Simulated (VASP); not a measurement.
The system is LuAs.

```
Lu As
1.0
     0.00000    2.83819    2.83819
     2.83819    0.00000    2.83819
     2.83819    2.83819    0.00000
Lu As
1 1
Cartesian
  2.8382 2.8382 2.8382
  0.0000 0.0000 0.0000
```

The cell is a database's computed one.

| Quantity | Value |
| --- | --- |
| Program | VASP 6.6.1 |
| Task | relaxation of cell and atoms |
| Functional | AM05 |
| Potentials or basis | VASP PAW PBE potentials, release 64 (Lu, As) |
| Cutoff | 600 eV |
| k mesh | 8 × 8 × 8 |
| Occupations | fermi-dirac, width 0.05 eV |
| Spin | no spin polarisation |

At the start: pressure -2.4 GPa; volume 22.86 Å³/atom.

Task: Where does the relaxation end?

Result: Over 3 steps the energy falls by 5.2 meV/atom and the volume is 22.19 Å³/atom (-3.0 %); space group Fm-3m (No. 225, to 0.05 Å).

The path:
```
step  energy change (eV)  largest force (eV/Å)  pressure (GPa)  volume (Å³)
   1              0.0000                0.0000           -2.40        45.73
   2             -0.0057                0.0000            1.79        43.49
   3             -0.0105                0.0000            0.00        44.37
```

Final structure:
```cif
data_structure
_symmetry_space_group_name_H-M 'P 1'
_symmetry_Int_Tables_number 1
_cell_length_a 3.9738
_cell_length_b 3.9738
_cell_length_c 3.9738
_cell_angle_alpha 60.000
_cell_angle_beta 60.000
_cell_angle_gamma 60.000
_cell_volume 44.37
loop_
_atom_site_label
_atom_site_type_symbol
_atom_site_fract_x
_atom_site_fract_y
_atom_site_fract_z
_atom_site_occupancy
Lu1 Lu 0.50000 0.50000 0.50000 1
As1 As 0.00000 0.00000 0.00000 1
```

Caveat: the PAW data sets were made with another functional, which shifts forces and pressure a little.

The AM05 cell relaxation behind this (2 atoms in its input) took 99 s of wall time on one MPI rank of Intel Xeon Platinum 8375C (Ice Lake). Launch command: `mpirun -np 1 vasp_std > vasp.out`. The host was shared with other jobs.
